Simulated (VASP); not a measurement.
# P8F in VASP: further runs

P8F is run at these levels: PBEsol; tasks: single point.

All numbers are computed with VASP 6.6.1; they aren't measurements. Logs are shortened: lines on timing, memory, paths and dates and some standing lists are left out, and cuts for length are marked.

## 1. The cell of the first run

The cell holds a slab with vacuum, 9 atoms: a = 3.317 Å, b = 5.406 Å, c = 26.783 Å, α = 90.00°, β = 90.00°, γ = 107.87°.

## 2. Single point, PBEsol

Input file INCAR:

```
SYSTEM = P8F
PREC = Accurate
ENCUT = 520
EDIFF = 1E-6
ISMEAR = 0
SIGMA = 0.1
LREAL = .FALSE.
LASPH = .TRUE.
NELM = 60
ALGO = Normal
ISIF = 2
LWAVE = .FALSE.
LCHARG = .TRUE.
LDIPOL = .TRUE.
IDIPOL = 3
DIPOL = 0.5 0.5 0.478
GGA = PS
LELF = .TRUE.
LVHAR = .TRUE.
LVACPOTAV = .TRUE.
NBANDS = 34
```

Input file KPOINTS:

```
Automatic mesh
0
G
  9 6 1
  0 0 0
```

Input file POSCAR:

```
P8F
1.0
    3.3174143523      0.0000000000      0.0000000000
   -1.6587071762      5.1453561492      0.0000000000
    0.0000000000      0.0000000000     26.7826153757
P F
8 1
Direct
    0.8947174920      0.7894349841      0.3173700507
    0.3947174921      0.7894349841      0.3728857714
    0.6052825080      0.2105650159      0.3957263413
    0.1052825080      0.2105650159      0.4512420621
    0.8913021534      0.7823383108      0.4651614847
    0.3660612329      0.7319290155      0.5204066132
    0.5711294344      0.1421027847      0.5476483051
    0.0782709082      0.1563948744      0.6030809550
   -0.0638415151     -0.1277857021      0.6294232325
```

Potentials or basis: VASP PAW PBE potentials, release 64 (P, F).

Run with:

```sh
$ cat potpaw_PBE.64/P/POTCAR potpaw_PBE.64/F/POTCAR > POTCAR
$ mpirun -np 1 vasp_std > vasp.out
```

OUTCAR:

```text
SYSTEM = P8F
   PREC = Accurate
   ENCUT = 520
   EDIFF = 1E-6
   ISMEAR = 0
   LREAL = .FALSE.
   LASPH = .TRUE.
   NELM = 60
   ISIF = 2
   GGA = PS

 ion  position               nearest neighbor table
   1  0.895  0.789  0.317-   2 2.23   2 2.23
   2  0.395  0.789  0.373-   1 2.23   1 2.23   3 2.25
   3  0.605  0.211  0.396-   4 2.23   4 2.23   2 2.25
   4  0.105  0.211  0.451-   3 2.23   3 2.23   5 2.23
   5  0.891  0.782  0.465-   4 2.23   6 2.24   6 2.24
   6  0.366  0.732  0.520-   7 2.23   5 2.24   5 2.24
   7  0.571  0.142  0.548-   8 2.23   8 2.23   6 2.23
   8  0.078  0.156  0.603-   9 1.62   7 2.23   7 2.23
   9  0.936  0.872  0.629-   8 1.62

  LATTYP: Found a base centered orthorhombic cell.
 ALAT       =     3.3174143523
 B/A-ratio  =     3.1020280271
 C/A-ratio  =     8.0733404186

  Lattice vectors:

 A1 = (   1.6587071762,  -5.1453561492,   0.0000000000)
 A2 = (   1.6587071761,   5.1453561492,   0.0000000000)
 A3 = (   0.0000000000,   0.0000000000,  26.7826153757)

Analysis of symmetry for initial positions (statically):
=====================================================================
 Subroutine PRICEL returns:
 Original cell was already a primitive cell.

 Routine SETGRP: Setting up the symmetry group for a
 base centered orthorhombic supercell.

 Subroutine GETGRP returns: Found  1 space group operations
 (whereof  1 operations were pure point group operations)
 out of a pool of  8 trial point group operations.

The static configuration has the point symmetry C_1 .

Analysis of symmetry for dynamics (positions and initial velocities):
=====================================================================
 Subroutine PRICEL returns:
 Original cell was already a primitive cell.

 Routine SETGRP: Setting up the symmetry group for a
 base centered orthorhombic supercell.

 Subroutine GETGRP returns: Found  1 space group operations
 (whereof  1 operations were pure point group operations)
 out of a pool of  8 trial point group operations.

The dynamic configuration has the point symmetry C_1 .

 Subroutine INISYM returns: Found  1 space group operations
 (whereof  1 operations are pure point group operations),
 and found     1 'primitive' translations

----------------------------------------------------------------------------------------

                                     Primitive cell

  volume of cell :     457.1599

  direct lattice vectors                    reciprocal lattice vectors
     3.317414352  0.000000000  0.000000000     0.301439583  0.097175003  0.000000000
    -1.658707176  5.145356149  0.000000000     0.000000000  0.194350006  0.000000000
     0.000000000  0.000000000 26.782615376     0.000000000  0.000000000  0.037337653

  length of vectors
     3.317414352  5.406107601 26.782615376     0.316715651  0.194350006  0.037337653

  position of ions in fractional coordinates (direct lattice)
     0.894717492  0.789434984  0.317370051
     0.394717492  0.789434984  0.372885771
     0.605282508  0.210565016  0.395726341
     0.105282508  0.210565016  0.451242062
     0.891302153  0.782338311  0.465161485
     0.366061233  0.731929016  0.520406613
     0.571129434  0.142102785  0.547648305
     0.078270908  0.156394874  0.603080955
     0.936158485  0.872214298  0.629423233

  ion indices of the primitive-cell ions
   primitive index   ion index
                 1           1
                 2           2
                 3           3
                 4           4
                 5           5
                 6           6
                 7           7
                 8           8
                 9           9

----------------------------------------------------------------------------------------

 KPOINTS: Automatic mesh

Automatic generation of k-mesh.
 Grid dimensions read from file:
 generate k-points for:    9    6    1

 Generating k-lattice:

  Cartesian coordinates                     Fractional coordinates (reciprocal lattice)
     0.033493287  0.010797223  0.000000000     0.111111111  0.000000000  0.000000000
     0.000000000  0.032391668  0.000000000     0.000000000  0.166666667  0.000000000
     0.000000000  0.000000000  0.037337653     0.000000000  0.000000000  1.000000000

  Length of vectors
     0.035190628  0.032391668  0.037337653

  Shift w.r.t. Gamma in fractional coordinates (k-lattice)
     0.000000000  0.000000000  0.000000000

 -----------------------------------------------------------------------------
|                                                                             |
|           W    W    AA    RRRRR   N    N  II  N    N   GGGG   !!!           |
|           W    W   A  A   R    R  NN   N  II  NN   N  G    G  !!!           |
|           W    W  A    A  R    R  N N  N  II  N N  N  G       !!!           |
|           W WW W  AAAAAA  RRRRR   N  N N  II  N  N N  G  GGG   !            |
|           WW  WW  A    A  R   R   N   NN  II  N   NN  G    G                |
[... 75 lines left out ...]
   GGA     = PS    functional components
   LHFCALC =     F    Hartree Fock is set to
   AEXX    =    0.0000 exact exchange contribution
   IVDW    =     0    specifies the selected vdW correction
   LEPSILON=     F    determine dielectric tensor
   LRPA    =     F    only Hartree local field effects (RPA)
 non-spin polarized calculation
 Gauss-broadening in eV      SIGMA  =   0.10
  energy-cutoff  :      520.00
  volume of cell :      457.16
 maximum number of plane-waves:     12365
 NGX is ok and might be reduce to    28
   NGX = 13   NGY = 21   NGZ = 99

 dipolmoment           0.000000      0.000000      0.105747 electrons x Angstroem

 number of electron      47.0000000 magnetization

 dipolmoment           0.000000      0.000000     -0.007379 electrons x Angstroem

 Free energy of the ion-electron system (eV)
  ---------------------------------------------------
  ext. energy  EPLUGINS =         0.00000000
  ---------------------------------------------------
  free energy    TOTEN  =       -49.65206924 eV

  energy without entropy =      -49.63986062  energy(sigma->0) =      -49.64596493

 E-fermi :  -1.3018     XC(G=0):  -4.0070

 val. band max:       -1.3274033503   @ k =   0.2222   0.5000   0.0000
 cond. band min:      -1.2856235145   @ k =   0.2222   0.1667   0.0000
 fundamental gap:      0.0417798358
 Fermi energy:        -1.3018239870

 k-point     1 :       0.0000    0.0000    0.0000
  band No.  band energies     occupation
      1     -26.9510      2.00000
      2     -16.7878      2.00000
      3     -15.5640      2.00000
      4     -14.4523      2.00000
      5     -13.7560      2.00000
      6     -10.8417      2.00000
[... 26 lines left out ...]
     33       2.8498      0.00000
     34       3.5466      0.00000

 k-point     2 :       0.1111    0.0000    0.0000
  band No.  band energies     occupation
      1     -26.9443      2.00000
      2     -16.6331      2.00000
      3     -15.4215      2.00000
      4     -14.3184      2.00000
      5     -13.6288      2.00000
      6     -10.8573      2.00000
[... 26 lines left out ...]
     33       2.7791      0.00000
     34       3.3187      0.00000

 k-point     3 :       0.2222    0.0000    0.0000
  band No.  band energies     occupation
      1     -26.9275      2.00000
      2     -16.1738      2.00000
      3     -15.0024      2.00000
      4     -13.9276      2.00000
      5     -13.2501      2.00000
      6     -11.0301      2.00000
[... 26 lines left out ...]
     33       3.4477      0.00000
     34       3.7469      0.00000
[... 704 lines left out ...]
 k-point    23 :      -0.1111    0.3333    0.0000
  band No.  band energies     occupation
      1     -26.9439      2.00000
      2     -16.4591      2.00000
      3     -15.3389      2.00000
      4     -14.3674      2.00000
      5     -13.9721      2.00000
      6     -10.9998      2.00000
[... 26 lines left out ...]
     33       2.5081      0.00000
     34       2.9948      0.00000

 k-point    24 :       0.0000    0.5000    0.0000
  band No.  band energies     occupation
      1     -26.9501      2.00000
      2     -16.4377      2.00000
      3     -15.4142      2.00000
      4     -14.6273      2.00000
      5     -14.3188      2.00000
      6     -11.0901      2.00000
[... 26 lines left out ...]
     33       2.1140      0.00000
     34       2.9502      0.00000

 [... further k-points ...]

------------------------ aborting loop because EDIFF is reached ----------------------------------------

  FORCE on cell =-STRESS in cart. coord.  units (eV):
  Direction    XX          YY          ZZ          XY          YZ          ZX
  --------------------------------------------------------------------------------------
  -------------------------------------------------------------------------------------
  Total       -2.5215411     -0.2882244     -1.9976647     -0.0003743     -0.2972062      0.0003433
  in kB       -8.8370738     -1.0101203     -7.0010799     -0.0013117     -1.0415983      0.0012032
  external PRESSURE =      -5.6160913 kB  Pullay stress =       0.0000000 kB

 VOLUME and BASIS-vectors are now :
 -----------------------------------------------------------------------------
  energy-cutoff  :      520.00
  volume of cell :      457.16
      direct lattice vectors                 reciprocal lattice vectors
     3.317414352  0.000000000  0.000000000     0.301439583  0.097175003  0.000000000
    -1.658707176  5.145356149  0.000000000     0.000000000  0.194350006  0.000000000
     0.000000000  0.000000000 26.782615376     0.000000000  0.000000000  0.037337653

 POSITION                                       TOTAL-FORCE (eV/Angst)
 -----------------------------------------------------------------------------------
      1.65871      4.06192      8.50000         0.000194     -0.112443      1.382307
      0.00000      4.06192      9.98686        -0.000342      0.368451     -1.266879
      1.65871      1.08343     10.59859        -0.000149     -0.082733     -0.230013
      0.00000      1.08343     12.08544         0.000406     -0.200480      0.091825
      1.65915      4.02541     12.45824        -0.000522      0.012113      0.022260
      0.00032      3.76604     13.93785         0.000137      0.025307     -0.015449
      1.65897      0.73117     14.66745         0.000118     -0.024899      0.029841
      0.00024      0.80471     16.15209        -0.000057      0.149103     -0.060897
      1.65888      4.48785     16.85760         0.000215     -0.134418      0.047006
 -----------------------------------------------------------------------------------
    total drift:                                0.000314      0.000565     -0.000492

  FREE ENERGIE OF THE ION-ELECTRON SYSTEM (eV)
  ---------------------------------------------------
  free  energy   TOTEN  =       -49.6520692396 eV

  energy  without entropy=      -49.6398606158  energy(sigma->0) =      -49.64596493

 vacuum level on the upper side and lower side of the slab         3.871         3.949
```

Run time: 7 min. Hardware: 1 thread of Intel Xeon 6975P-C (Granite Rapids), shared host; peak memory 0.7 GiB.

Results:

```yaml
Free_energy: -49.6521 eV
Largest_force: 1.387 eV/Å
Band_gap_on_the_k_mesh: zero (an odd number of electrons rules out a gap without spin polarisation)
```

Forces on the atoms (eV/Å):
```
P    0.000 -0.112  1.382
P    0.000  0.368 -1.267
P    0.000 -0.083 -0.230
P    0.000 -0.200  0.092
P   -0.001  0.012  0.022
P    0.000  0.025 -0.015
P    0.000 -0.025  0.030
P    0.000  0.149 -0.061
F    0.000 -0.134  0.047
```

Levels at points of the mesh, in eV from the Fermi level:
```csv
k point,band 21,band 22,band 23,band 24,band 25,band 26
"(0.00, 0.00, 0.00)",-1.79,-1.41,-0.63,0.25,1.34,1.76
"(0.00, 0.50, 0.00)",-1.53,-0.61,-0.49,0.22,0.69,1.17
```

Caveat: the PAW data sets were made with another functional, which shifts forces and pressure a little; an odd number of electrons without spin polarisation forces a metal; a magnetic or distorted state may lie lower.

## 3. Single point, PBEsol

Input file INCAR:

```
  PREC = Accurate
  ENCUT = 520
  EDIFF = 1E-7
  ISMEAR = 0
  SIGMA = 0.1
  LREAL = False
  LASPH = True
  NELM = 100
  ALGO = Normal
  ISIF = 2
  LWAVE = False
  LCHARG = True
  LDIPOL = True
  IDIPOL = 3
  DIPOL = 0.5 0.5 0.479
  GGA = PS
  LELF = True
  LVHAR = True
  LVACPOTAV = True
  NBANDS = 34
```

Input file KPOINTS:

```
Automatic mesh
0
Gamma
  9 6 1
```

Input file POSCAR:

```
P8F
1.0
    3.3174143523      0.0000000000      0.0000000000
   -1.6587071762      5.1453561492      0.0000000000
    0.0000000000      0.0000000000     26.7826153757
P F
8 1
Direct
    0.8947174920      0.7894349841      0.3173700507
    0.3947174921      0.7894349841      0.3728857714
    0.6052825080      0.2105650159      0.3957263413
    0.1052825080      0.2105650159      0.4512420621
    0.8940929978      0.7882457957      0.4644756379
    0.3408303310      0.6817499631      0.5152886038
    0.4825156986     -0.0338866202      0.5795266025
    0.1081596591      0.2174756184      0.5913940950
    0.3728100186      0.7470887092      0.6224358996
```

Potentials or basis: VASP PAW PBE potentials, release 64 (P, F).

Run with:

```sh
$ cat potpaw_PBE.64/P/POTCAR potpaw_PBE.64/F/POTCAR > POTCAR
$ mpirun -np 1 vasp_std > vasp.out
```

It took 8.9 min on 1 thread of Intel Xeon 6975P-C (Granite Rapids), shared host; peak memory 0.69 GiB.

It converged, with:

| Item | Value |
| --- | --- |
| Free energy | -48.9509 eV |
| Largest force | 1.367 eV/Å |
| Band gap on the k mesh | zero (an odd number of electrons rules out a gap without spin polarisation) |

Forces in eV/Å, atoms in the order of the input:
```
P    0.000 -0.022  1.366
P    0.000  0.136 -1.268
P   -0.001  0.071 -0.243
P    0.001 -0.220  0.124
P    0.000  0.021  0.034
P    0.000  0.019 -0.005
P    0.000  0.171 -0.145
P    0.000 -0.042  0.007
F    0.000 -0.134  0.130
```

Levels at points of the mesh, in eV from the Fermi level:
| k point | band 20 | band 21 | band 22 | band 23 | band 24 | band 25 | band 26 | band 27 |
| --- | --- | --- | --- | --- | --- | --- | --- | --- |
| (0.00, 0.00, 0.00) | -2.07 | -1.56 | -1.32 | -1.00 | 0.41 | 0.95 | 1.58 | 1.75 |
| (0.00, 0.50, 0.00) | -1.76 | -1.69 | -1.31 | -0.29 | 0.28 | 0.79 | 1.11 | 1.55 |

Caveat: the PAW data sets were made with another functional, which shifts forces and pressure a little; an odd number of electrons without spin polarisation forces a metal; a magnetic or distorted state may lie lower.

## 4. Single point, PBEsol

Input file INCAR:

```
SYSTEM = P8F
PREC     = Accurate       ! precision mode
ENCUT    = 520            ! plane-wave cutoff, eV
EDIFF    = 1E-6           ! SCF threshold, eV
ISMEAR   = 0              ! smearing method
SIGMA    = 0.1            ! smearing width, eV
LREAL    = .False.        ! projectors in reciprocal space
LASPH    = .True.         ! aspherical terms in the spheres
NELM     = 80             ! most SCF steps
ALGO     = Normal         ! electronic algorithm
ISIF     = 2              ! what is computed and relaxed
LWAVE    = .False.        ! write WAVECAR
LCHARG   = .False.        ! write CHGCAR
LDIPOL   = .True.       
IDIPOL   = 3            
DIPOL    = 0.5 0.5 0.478
GGA      = PS             ! functional
NBANDS   = 34             ! bands
```

Input file KPOINTS:

```
regular mesh
0
Gamma
  9 6 1
  0 0 0
```

Input file POSCAR:

```
P8F
1.0
    3.3174143523      0.0000000000      0.0000000000
   -1.6587071762      5.1453561492      0.0000000000
    0.0000000000      0.0000000000     26.7826153757
P F
8 1
Direct
    0.8947174920      0.7894349841      0.3173700507
    0.3947174921      0.7894349841      0.3728857714
    0.6052825080      0.2105650159      0.3957263413
    0.1052825080      0.2105650159      0.4512420621
    0.8907269709      0.7822604556      0.4650602065
    0.3652480513      0.7315367681      0.5203286914
    0.5704873561      0.1416985412      0.5477658673
    0.0769482048      0.1547861396      0.6032165470
   -0.0659688157      0.8694739771      0.6291009850
```

Run with:

```sh
$ cat potpaw_PBE.64/P/POTCAR potpaw_PBE.64/F/POTCAR > POTCAR
$ mpirun -np 1 vasp_std > vasp.out
```

It took 7.6 min on 1 thread of Intel Xeon 6975P-C (Granite Rapids), shared host; peak memory 0.7 GiB.

Results (log left out):

```yaml
Free_energy: -49.6521 eV
Largest_force: 1.388 eV/Å
Band_gap_on_the_k_mesh: zero (an odd number of electrons rules out a gap without spin polarisation)
```

Forces in eV/Å, atoms in the order of the input:
```
P   -0.001 -0.113  1.383
P   -0.001  0.370 -1.268
P   -0.001 -0.079 -0.233
P   -0.003 -0.205  0.092
P    0.000  0.016  0.039
P    0.005  0.036 -0.018
P   -0.003 -0.027  0.017
P    0.001  0.141 -0.073
F    0.002 -0.139  0.060
```

Levels at points of the mesh, in eV from the Fermi level:
```tsv
k point	band 20	band 21	band 22	band 23	band 24	band 25	band 26	band 27
(0.00, 0.00, 0.00)	-2.03	-1.79	-1.41	-0.63	0.25	1.34	1.76	1.81
(0.00, 0.50, 0.00)	-1.77	-1.54	-0.61	-0.49	0.22	0.69	1.17	1.84
```

Caveat: the PAW data sets were made with another functional, which shifts forces and pressure a little; an odd number of electrons without spin polarisation forces a metal; a magnetic or distorted state may lie lower.

## 5. Overview

| cell | gap on the mesh (eV) | largest force (eV/Å) |
| --- | --- | --- |
| as given, atomic positions A | none | 1.39 |
| as given, atomic positions B | none | 1.37 |
| as given, atomic positions C | none | 1.39 |

Alike in all rows: task single point; level PBEsol; potentials or basis VASP PAW PBE potentials, release 64 (P, F); no spin polarisation; k mesh 9 × 6 × 1; cutoff (eV) 520; smearing gaussian 0.1 eV.

Caveats: the PAW data sets were made with another functional, which shifts forces and pressure a little; an odd number of electrons without spin polarisation forces a metal; a magnetic or distorted state may lie lower.

Absolute energies hang on the potentials; compare differences alone.

The gap in the log of VASP goes by the Fermi energy; the results here count the filled bands.